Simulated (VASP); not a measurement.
# LuAs (Fm-3m) in VASP: notebook

Runs on LuAs. Level: PBEsol. Tasks: single point, relaxation of cell and atoms.

All numbers are computed with VASP 6.6.1; they aren't measurements. Logs are shortened: lines on timing, memory, paths and dates and some standing lists are left out, and cuts for length are marked.

## 1. The cell of the first run

The structure is cubic, space group Fm-3m (No. 225). Conventional cell: a = 5.611 Å, b = 5.611 Å, c = 5.611 Å, α = 90.00°, β = 90.00°, γ = 90.00°. Lu (site symmetry m-3m) has 6 As at 2.81 Å within 3.7 Å. Within 3.7 Å of As (site symmetry m-3m) lie 6 Lu at 2.81 Å.

## 2. Single point, PBEsol

The input, INCAR:

```
  PREC = Accurate
  ENCUT = 600
  EDIFF = 1E-6
  ISMEAR = 1
  SIGMA = 0.1
  LREAL = F
  LASPH = T
  NELM = 120
  ALGO = Normal
  ISIF = 2
  LWAVE = F
  LCHARG = F
  GGA = PS
  NBANDS = 22
  GGA_COMPAT = F
```

The input, KPOINTS:

```
regular mesh
0
Gamma
  8 8 8
```

The input, POSCAR:

```
LuAs
1.0
    0.0000000000      2.8054017914      2.8054017914
    2.8054017914      0.0000000000      2.8054017914
    2.8054017914      2.8054017914      0.0000000000
Lu As
1 1
Direct
    0.5000000000      0.5000000000      0.5000000000
    0.0000000000      0.0000000000      0.0000000000
```

Potentials or basis: VASP PAW PBE potentials, release 64 (Lu, As).

Run with:

```bash
> cat potpaw_PBE.64/Lu/POTCAR potpaw_PBE.64/As/POTCAR > POTCAR
> mpirun -np 1 vasp_std > vasp.out
```

OUTCAR:

```text
PREC = Accurate
   ENCUT = 600
   EDIFF = 1E-6
   ISMEAR = 1
   LREAL = F
   LASPH = T
   NELM = 120
   ISIF = 2
   GGA = PS

 ion  position               nearest neighbor table
   1  0.500  0.500  0.500-   2 2.81   2 2.81   2 2.81   2 2.81   2 2.81   2 2.81
   2  0.000  0.000  0.000-   1 2.81   1 2.81   1 2.81   1 2.81   1 2.81   1 2.81

  LATTYP: Found a face centered cubic cell.
 ALAT       =     5.6108035828

  Lattice vectors:

 A1 = (   0.0000000000,   2.8054017914,   2.8054017914)
 A2 = (   2.8054017914,   0.0000000000,   2.8054017914)
 A3 = (   2.8054017914,   2.8054017914,   0.0000000000)

Analysis of symmetry for initial positions (statically):
=====================================================================
 Subroutine PRICEL returns:
 Original cell was already a primitive cell.

 Routine SETGRP: Setting up the symmetry group for a
 face centered cubic supercell.

 Subroutine GETGRP returns: Found 48 space group operations
 (whereof 48 operations were pure point group operations)
 out of a pool of 48 trial point group operations.

The static configuration has the point symmetry O_h .

Analysis of symmetry for dynamics (positions and initial velocities):
=====================================================================
 Subroutine PRICEL returns:
 Original cell was already a primitive cell.

 Routine SETGRP: Setting up the symmetry group for a
 face centered cubic supercell.

 Subroutine GETGRP returns: Found 48 space group operations
 (whereof 48 operations were pure point group operations)
 out of a pool of 48 trial point group operations.

The dynamic configuration has the point symmetry O_h .

 Subroutine INISYM returns: Found 48 space group operations
 (whereof 48 operations are pure point group operations),
 and found     1 'primitive' translations

----------------------------------------------------------------------------------------

                                     Primitive cell

  volume of cell :      44.1586

  direct lattice vectors                    reciprocal lattice vectors
     0.000000000  2.805401791  2.805401791    -0.178227590  0.178227590  0.178227590
     2.805401791  0.000000000  2.805401791     0.178227590 -0.178227590  0.178227590
     2.805401791  2.805401791  0.000000000     0.178227590  0.178227590 -0.178227590

  length of vectors
     3.967437261  3.967437261  3.967437261     0.308699241  0.308699241  0.308699241

  position of ions in fractional coordinates (direct lattice)
     0.500000000  0.500000000  0.500000000
     0.000000000  0.000000000  0.000000000

  ion indices of the primitive-cell ions
   primitive index   ion index
                 1           1
                 2           2

----------------------------------------------------------------------------------------

 KPOINTS: regular mesh

Automatic generation of k-mesh.
 Grid dimensions read from file:
 generate k-points for:    8    8    8

 Generating k-lattice:

  Cartesian coordinates                     Fractional coordinates (reciprocal lattice)
    -0.022278449  0.022278449  0.022278449     0.125000000  0.000000000  0.000000000
     0.022278449 -0.022278449  0.022278449     0.000000000  0.125000000  0.000000000
     0.022278449  0.022278449 -0.022278449     0.000000000  0.000000000  0.125000000

  Length of vectors
     0.038587405  0.038587405  0.038587405

  Shift w.r.t. Gamma in fractional coordinates (k-lattice)
     0.000000000  0.000000000  0.000000000

 Subroutine IBZKPT returns following result:
 ===========================================

 Found     29 irreducible k-points:

 Following reciprocal coordinates:
            Coordinates               Weight
  0.000000  0.000000  0.000000      1.000000
  0.125000  0.000000  0.000000      8.000000
  0.250000  0.000000  0.000000      8.000000
  0.375000  0.000000  0.000000      8.000000
  0.500000  0.000000  0.000000      4.000000
  0.125000  0.125000  0.000000      6.000000
[... 16 lines left out ...]
  0.500000  0.250000  0.125000     48.000000
 -0.375000  0.250000  0.125000     24.000000
 [... further k-points ...]
   k-points           NKPTS =     29   k-points in BZ     NKDIM =     29   number of bands    NBANDS=     22
   number of dos      NEDOS =    301   number of ions     NIONS =      2
   total plane-waves  NPLWV =  32768
   dimension x,y,z NGX =    32 NGY =   32 NGZ =   32
   dimension x,y,z NGXF=    64 NGYF=   64 NGZF=   64
   ions per type =               1   1
   NGX,Y,Z   is equivalent  to a cutoff of  13.41, 13.41, 13.41 a.u.
   NGXF,Y,Z  is equivalent  to a cutoff of  26.82, 26.82, 26.82 a.u.
 SYSTEM =  unknown system
   PREC   = accura    normal or accurate (medium, high low for compatibility)
   ISTART =      0    job   : 0-new  1-cont  2-samecut
   ICHARG =      2    charge: 1-file 2-atom 10-const
   ISPIN  =      1    spin polarized calculation?
   LNONCOLLINEAR =      F non collinear calculations
   LSORBIT =      F    spin-orbit coupling
[... 28 lines left out ...]
   GGA     = PS    functional components
   LHFCALC =     F    Hartree Fock is set to
   AEXX    =    0.0000 exact exchange contribution
   IVDW    =     0    specifies the selected vdW correction
   LEPSILON=     F    determine dielectric tensor
   LRPA    =     F    only Hartree local field effects (RPA)
 non-spin polarized calculation
 Methfessel and Paxton  Order N= 1 SIGMA  =   0.10
  energy-cutoff  :      600.00
  volume of cell :       44.16
 maximum number of plane-waves:      1490
   NGX = 15   NGY = 15   NGZ = 15

 number of electron      29.9999998 magnetization

 Free energy of the ion-electron system (eV)
  ---------------------------------------------------
  ext. energy  EPLUGINS =         0.00000000
  ---------------------------------------------------
  free energy    TOTEN  =       -12.98079349 eV

  energy without entropy =      -12.98053275  energy(sigma->0) =      -12.98070658

 E-fermi :   3.7157     XC(G=0): -11.0825

 val. band max:        3.5898540557   @ k =   0.1250   0.0000   0.0000
 cond. band min:       3.7212123600   @ k =   0.1250   0.1250   0.0000
 fundamental gap:      0.1313583044
 Fermi energy:         3.7156603573

 k-point     1 :       0.0000    0.0000    0.0000
  band No.  band energies     occupation
      1     -52.1487      2.00000
      2     -22.7913      2.00000
      3     -22.7913      2.00000
      4     -22.7913      2.00000
      5      -7.9365      2.00000
      6      -0.9521      2.00000
[... 14 lines left out ...]
     21       7.4320      0.00000
     22      11.8699      0.00000

 k-point     2 :       0.1250    0.0000    0.0000
  band No.  band energies     occupation
      1     -52.1481      2.00000
      2     -22.8156      2.00000
      3     -22.7933      2.00000
      4     -22.7933      2.00000
      5      -7.7298      2.00000
      6      -0.9599      2.00000
[... 14 lines left out ...]
     21       8.7173      0.00000
     22      12.5452      0.00000

 k-point     3 :       0.2500    0.0000    0.0000
  band No.  band energies     occupation
      1     -52.1465      2.00000
      2     -22.8735      2.00000
      3     -22.7980      2.00000
      4     -22.7980      2.00000
      5      -7.1678      2.00000
      6      -0.9853      2.00000
[... 14 lines left out ...]
     21      10.4987      0.00000
     22      13.1204      0.00000

 k-point     4 :       0.3750    0.0000    0.0000
  band No.  band energies     occupation
      1     -52.1450      2.00000
      2     -22.9302      2.00000
      3     -22.8027      2.00000
      4     -22.8027      2.00000
      5      -6.4578      2.00000
      6      -1.0934      2.00000
[... 14 lines left out ...]
     21      11.0749      0.00000
     22      13.1750      0.00000

 k-point     5 :       0.5000    0.0000    0.0000
  band No.  band energies     occupation
      1     -52.1443      2.00000
      2     -22.9534      2.00000
      3     -22.8046      2.00000
      4     -22.8046      2.00000
      5      -6.0807      2.00000
      6      -1.4376      2.00000
[... 417 lines left out ...]
 k-point    22 :       0.3750    0.2500    0.1250
  band No.  band energies     occupation
      1     -52.1453      2.00000
      2     -22.8834      2.00000
      3     -22.8282      2.00000
      4     -22.8062      2.00000
      5      -6.8526      2.00000
      6      -0.9656      2.00000
[... 14 lines left out ...]
     21      11.4126      0.00000
     22      13.5104      0.00000

 k-point    23 :       0.5000    0.2500    0.1250
  band No.  band energies     occupation
      1     -52.1441      2.00000
      2     -22.9138      2.00000
      3     -22.8422      2.00000
      4     -22.8139      2.00000
      5      -6.3853      2.00000
      6      -0.9710      2.00000
[... 14 lines left out ...]
     21      11.6635      0.00000
     22      12.9487      0.00000

 k-point    24 :      -0.3750    0.2500    0.1250
  band No.  band energies     occupation
      1     -52.1435      2.00000
      2     -22.9272      2.00000
      3     -22.8453      2.00000
      4     -22.8188      2.00000
      5      -6.1661      2.00000
      6      -0.9749      2.00000
[... 14 lines left out ...]
     21      10.9654      0.00000
     22      13.9488      0.00000

 [... further k-points ...]
[... 5 lines left out ...]
  --------------------------------------------------------------------------------------
  -------------------------------------------------------------------------------------
  Total        0.1437547      0.1437547      0.1437547      0.0000000      0.0000000      0.0000000
  in kB        5.2157597      5.2157597      5.2157597      0.0000000      0.0000000      0.0000000
  external PRESSURE =       5.2157597 kB  Pullay stress =       0.0000000 kB

 VOLUME and BASIS-vectors are now :
 -----------------------------------------------------------------------------
  energy-cutoff  :      600.00
  volume of cell :       44.16
      direct lattice vectors                 reciprocal lattice vectors
     0.000000000  2.805401791  2.805401791    -0.178227590  0.178227590  0.178227590
     2.805401791  0.000000000  2.805401791     0.178227590 -0.178227590  0.178227590
     2.805401791  2.805401791  0.000000000     0.178227590  0.178227590 -0.178227590

 POSITION                                       TOTAL-FORCE (eV/Angst)
 -----------------------------------------------------------------------------------
      2.80540      2.80540      2.80540        -0.000000      0.000000     -0.000000
      0.00000      0.00000      0.00000         0.000000     -0.000000      0.000000
 -----------------------------------------------------------------------------------
    total drift:                               -0.000000     -0.000000      0.000000

  FREE ENERGIE OF THE ION-ELECTRON SYSTEM (eV)
  ---------------------------------------------------
  free  energy   TOTEN  =       -12.9807934896 eV

  energy  without entropy=      -12.9805327495  energy(sigma->0) =      -12.98070658
```

Wall time 23 s (1 thread of Intel Xeon 6975P-C (Granite Rapids), shared host); peak memory 0.19 GiB.

What came out:

```yaml
Free_energy: -12.9808 eV
Pressure: 0.5 GPa
Band_gap_on_the_k_mesh: zero (bands 15 and 16 overlap by 1.38 eV)
```

Levels at points of the mesh, in eV from the Fermi level:
```tsv
k point	band 11	band 12	band 13	band 14	band 15	band 16	band 17	band 18	band 19	band 20
(0.00, 0.00, 0.00)	-4.57	-4.57	0.80	0.80	0.80	1.54	1.54	1.54	2.51	2.51
(0.50, 0.00, 0.00)	-4.59	-4.57	-4.56	-2.10	-2.10	3.88	4.34	4.34	4.40	7.53
(0.50, 0.50, 0.00)	-4.59	-4.59	-3.26	-0.74	-0.74	-0.58	3.10	3.75	5.29	5.29
```

Caveat: the PAW data sets were made with another functional, which shifts forces and pressure a little; spin-orbit coupling is left out, which moves the levels of the heavy elements.

## 3. Single point, PBEsol

This run uses another cell than the first one, of 22.63 Å³/atom.

The input, INCAR:

```
ALGO = Normal
EDIFF = 1E-6
ENCUT = 600
GGA = PS
GGA_COMPAT = False
ISIF = 2
ISMEAR = 1
LASPH = True
LCHARG = False
LREAL = False
LWAVE = False
NBANDS = 22
NELM = 120
PREC = Accurate
SIGMA = 0.1
```

The input, KPOINTS:

```
k-points
0
Gamma
  8 8 8
```

The input, POSCAR:

```
LuAs
1.0
    0.0000000000      2.8283575628      2.8283575628
    2.8283575628      0.0000000000      2.8283575628
    2.8283575628      2.8283575628      0.0000000000
Lu As
1 1
Direct
    0.5000000000      0.5000000000      0.5000000000
    0.0000000000      0.0000000000      0.0000000000
```

Potentials or basis: VASP PAW PBE potentials, release 64 (Lu, As).

Run with:

```bash
> cat potpaw_PBE.64/Lu/POTCAR potpaw_PBE.64/As/POTCAR > POTCAR
> mpirun -np 1 vasp_std > vasp.out
```

Run time: 22 s. Hardware: 1 thread of Intel Xeon 6975P-C (Granite Rapids), shared host; peak memory 0.2 GiB.

It converged, with:

```yaml
Free_energy: -12.9769 eV
Pressure: -1.5 GPa
Band_gap_on_the_k_mesh: zero (bands 15 and 16 overlap by 1.27 eV)
```

Levels at points of the mesh, in eV from the Fermi level:
| k point | band 12 | band 13 | band 14 | band 15 | band 16 | band 17 | band 18 | band 19 |
| --- | --- | --- | --- | --- | --- | --- | --- | --- |
| (0.00, 0.00, 0.00) | -4.63 | 0.77 | 0.77 | 0.77 | 1.57 | 1.57 | 1.57 | 2.50 |
| (0.50, 0.00, 0.00) | -4.63 | -4.62 | -2.04 | -2.04 | 3.83 | 4.28 | 4.28 | 4.31 |
| (0.50, 0.50, 0.00) | -4.64 | -3.22 | -0.75 | -0.75 | -0.50 | 2.97 | 3.70 | 5.19 |

Caveat: the PAW data sets were made with another functional, which shifts forces and pressure a little; spin-orbit coupling is left out, which moves the levels of the heavy elements.

## 4. Relaxation of cell and atoms, PBEsol, target pressure -2 GPa, at which the enthalpy is minimised

This run uses another cell than the first one, of 22.86 Å³/atom.

The input, INCAR:

```
SYSTEM = LuAs
ALGO     = Normal         ! electronic algorithm
EDIFF    = 1E-7           ! SCF threshold, eV
EDIFFG   = -0.05          ! ionic threshold
ENCUT    = 600            ! plane-wave cutoff, eV
GGA      = PS             ! functional
GGA_COMPAT= .FALSE.      
IBRION   = 2              ! ionic algorithm
ISIF     = 3              ! what is computed and relaxed
ISMEAR   = 1              ! smearing method
LASPH    = .TRUE.         ! aspherical terms in the spheres
LCHARG   = .FALSE.        ! write CHGCAR
LREAL    = .FALSE.        ! projectors in reciprocal space
LWAVE    = .FALSE.        ! write WAVECAR
NELM     = 120            ! most SCF steps
NELMIN   = 4            
NSW      = 80             ! ionic steps
PREC     = Accurate       ! precision mode
PSTRESS  = -20.0        
SIGMA    = 0.1            ! smearing width, eV
```

The input, KPOINTS:

```
k-points
0
G
  8 8 8
  0 0 0
```

The input, POSCAR:

```
LuAs
1.0
    0.0000000000      2.8381907450      2.8381907450
    2.8381907450      0.0000000000      2.8381907450
    2.8381907450      2.8381907450      0.0000000000
Lu As
1 1
Direct
    0.5000000000      0.5000000000      0.5000000000
    0.0000000000      0.0000000000      0.0000000000
```

Run with:

```bash
> cat potpaw_PBE.64/Lu/POTCAR potpaw_PBE.64/As/POTCAR > POTCAR
> mpirun -np 1 vasp_std > vasp.out
```

Wall time 38 s (1 thread of Intel Xeon 6975P-C (Granite Rapids), shared host); peak memory 0.2 GiB.

It converged, with:

```
Free energy                                                : -12.9759 eV
Relaxed volume                                             : 22.68 Å³/atom
Relaxed cell                                               : a = 4.003 Å, b = 4.003 Å, c = 4.003 Å, α = 60.00°, β = 60.00°, γ = 60.00°
Space group after relaxing (to 0.1 Å)                      : Fm-3m (No. 225)
Energy change on relaxing (the run minimises the enthalpy) : -2.4 meV/atom
Ionic steps                                                : 2
Pressure after relaxing                                    : -1.8 GPa
Band gap on the k mesh                                     : zero (bands 15 and 16 overlap by 1.26 eV)
```

Step by step:
```tsv
step	energy change (eV)	largest force (eV/Å)	pressure (GPa)	volume (Å³)
1	0.0000	0.0000	-2.39	45.73
2	-0.0048	0.0000	-1.76	45.36
```

Final structure:
```xyz
2
Lattice="0.0000 2.8305 2.8305 2.8305 0.0000 2.8305 2.8305 2.8305 0.0000" Properties=species:S:1:pos:R:3 pbc="T T T"
Lu    2.8305    2.8305    2.8305
As    0.0000    0.0000    0.0000
```

Levels at points of the mesh, in eV from the Fermi level:
```
           k point  band 11  band 12  band 13  band 14  band 15  band 16  band 17  band 18  band 19
(0.00, 0.00, 0.00)    -4.63    -4.63     0.76     0.76     0.76     1.57     1.57     1.57     2.50
(0.50, 0.00, 0.00)    -4.64    -4.63    -4.62    -2.03    -2.03     3.82     4.27     4.27     4.31
(0.50, 0.50, 0.00)    -4.65    -4.65    -3.21    -0.75    -0.75    -0.49     2.96     3.69     5.18
```

Caveat: the cell is relaxed towards a set pressure, so the run minimises the enthalpy, not the energy; the PAW data sets were made with another functional, which shifts forces and pressure a little; spin-orbit coupling is left out, which moves the levels of the heavy elements.

## 5. Relaxation of cell and atoms, PBEsol

This run uses another cell than the first one, of 22.86 Å³/atom.

The input, INCAR:

```
PREC     = Accurate       # precision mode
ENCUT    = 600            # plane-wave cutoff, eV
EDIFF    = 1E-7           # SCF threshold, eV
ISMEAR   = 1              # smearing method
SIGMA    = 0.1            # smearing width, eV
LREAL    = False          # projectors in reciprocal space
LASPH    = True           # aspherical terms in the spheres
NELM     = 120            # most SCF steps
ALGO     = Normal         # electronic algorithm
ISIF     = 3              # what is computed and relaxed
LWAVE    = False          # write WAVECAR
LCHARG   = False          # write CHGCAR
GGA      = PS             # functional
IBRION   = 2              # ionic algorithm
NSW      = 80             # ionic steps
EDIFFG   = -0.05          # ionic threshold
GGA_COMPAT= False        
NELMIN   = 4
```

The input, KPOINTS:

```
regular mesh
0
Gamma
  8 8 8
```

POSCAR is that of step 4.

Run with:

```bash
> cat potpaw_PBE.64/Lu/POTCAR potpaw_PBE.64/As/POTCAR > POTCAR
> mpirun -np 1 vasp_std > vasp.out
```

Run time: 68 s. Hardware: 1 thread of Intel Xeon 6975P-C (Granite Rapids), shared host; peak memory 0.2 GiB.

The run converged. Its results:

* Free energy: -12.9813 eV
* Relaxed volume: 22.20 Å³/atom
* Relaxed cell: a = 3.975 Å, b = 3.975 Å, c = 3.975 Å, α = 60.00°, β = 60.00°, γ = 60.00°
* Space group after relaxing (to 0.1 Å): Fm-3m (No. 225)
* Energy gained by relaxing: 5.1 meV/atom
* Ionic steps: 3
* Pressure after relaxing: 0.0 GPa
* Band gap on the k mesh: zero (bands 15 and 16 overlap by 1.36 eV)

Step by step:
```tsv
step	energy change (eV)	largest force (eV/Å)	pressure (GPa)	volume (Å³)
1	0.0000	0.0000	-2.39	45.73
2	-0.0051	0.0000	1.85	43.50
3	-0.0102	0.0000	0.00	44.40
```

Final structure:
```yaml
crystal:
  lattice:
    - [0.00000, 2.81046, 2.81046]
    - [2.81046, 0.00000, 2.81046]
    - [2.81046, 2.81046, 0.00000]
  atoms:
    - { symbol: Lu, position: [0.50000, 0.50000, 0.50000] }
    - { symbol: As, position: [0.00000, 0.00000, 0.00000] }
```

Levels at points of the mesh, in eV from the Fermi level:
| k point | band 12 | band 13 | band 14 | band 15 | band 16 | band 17 | band 18 | band 19 |
| --- | --- | --- | --- | --- | --- | --- | --- | --- |
| (0.00, 0.00, 0.00) | -4.59 | 0.80 | 0.80 | 0.80 | 1.55 | 1.55 | 1.55 | 2.51 |
| (0.50, 0.00, 0.00) | -4.58 | -4.57 | -2.09 | -2.09 | 3.87 | 4.33 | 4.33 | 4.38 |
| (0.50, 0.50, 0.00) | -4.60 | -3.25 | -0.74 | -0.74 | -0.56 | 3.07 | 3.74 | 5.27 |

Caveat: the PAW data sets were made with another functional, which shifts forces and pressure a little; spin-orbit coupling is left out, which moves the levels of the heavy elements.

## 6. Overview

```tsv
task	cell	gap on the mesh (eV)	pressure (GPa)
single point	a = 3.967 Å, angles 60.0°, 2 atoms	none	0.5
single point	a = 4.000 Å, angles 60.0°, 2 atoms	none	-1.5
relaxation of cell and atoms	relaxed to -2 GPa from a = 4.014 Å, angles 60.0°, 2 atoms	none	-1.8
relaxation of cell and atoms	relaxed from a = 4.014 Å, angles 60.0°, 2 atoms	none	0.0
```

Alike in all rows: level PBEsol; potentials or basis VASP PAW PBE potentials, release 64 (Lu, As); no spin polarisation; k mesh 8 × 8 × 8; cutoff (eV) 600; smearing methfessel-paxton 0.1 eV.

Caveats: the PAW data sets were made with another functional, which shifts forces and pressure a little; spin-orbit coupling is left out, which moves the levels of the heavy elements; the cell is relaxed towards a set pressure, so the run minimises the enthalpy, not the energy (at least some runs).

Total energies depend on the potentials used, so only differences within one code and one set of settings carry meaning.

The gap in the log of VASP goes by the Fermi energy; the results here count the filled bands.